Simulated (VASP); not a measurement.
The system is Sc2C.

```xyz
3
Lattice="3.3328 0.0000 0.0000 -1.6664 2.8863 0.0000 0.0000 0.0000 5.6499" Properties=species:S:1:pos:R:3 pbc="T T T"
Sc    0.0000    1.9242    1.5957
Sc    1.6664    0.9621    4.0541
C     0.0000    0.0000    2.8249
```

The cell comes from a database or a generator and needn't be the stable form of this composition.

* Program: VASP 6.6.1
* Task: single point
* Functional: PBE
* Potentials or basis: VASP PAW PBE potentials, release 64 (Sc_sv, C)
* Cutoff: 520 eV
* k mesh: 9 × 9 × 5
* Occupations: fermi-dirac, width 0.05 eV
* Spin: no spin polarisation

On this cell: pressure -0.1 GPa; largest force 0.021 eV/Å; band gap on the k mesh none (metal or under the smearing width).

The same run follows on a disturbed copy (atoms moved at random, drawn with an rms of 0.05 Å):

```xyz
3
Lattice="3.3328 0.0000 0.0000 -1.6664 2.8863 0.0000 0.0000 0.0000 5.6499" Properties=species:S:1:pos:R:3 pbc="T T T"
Sc   -0.0054    1.9416    1.5448
Sc    1.6781    0.9288    4.0021
C     0.0008    0.0153    2.7927
```

Question: What does the disturbed cell give?

Answer: The energy (extrapolated to zero smearing) moves by +2.8 meV/atom; pressure 0.0 GPa; largest force 0.275 eV/Å; band gap on the k mesh none (metal or under the smearing width).

Forces on the atoms (eV/Å):
```
Sc   0.047 -0.095  0.083
Sc  -0.072  0.250  0.089
C    0.026 -0.155 -0.172
```

Stress tensor (GPa, compression positive):
```
-0.21 -0.02 -0.42
-0.02 -0.41  1.18
-0.42  1.18  0.48
```

Of two timed runs behind this (PBE single point; inputs of 3 atoms), the shorter needed 35 s of wall time and the longer 2.7 min, on one MPI rank of Intel Xeon 6975P-C (Granite Rapids). Launch command: `mpirun -np 1 vasp_std > vasp.out`. The hosts were shared with other jobs.
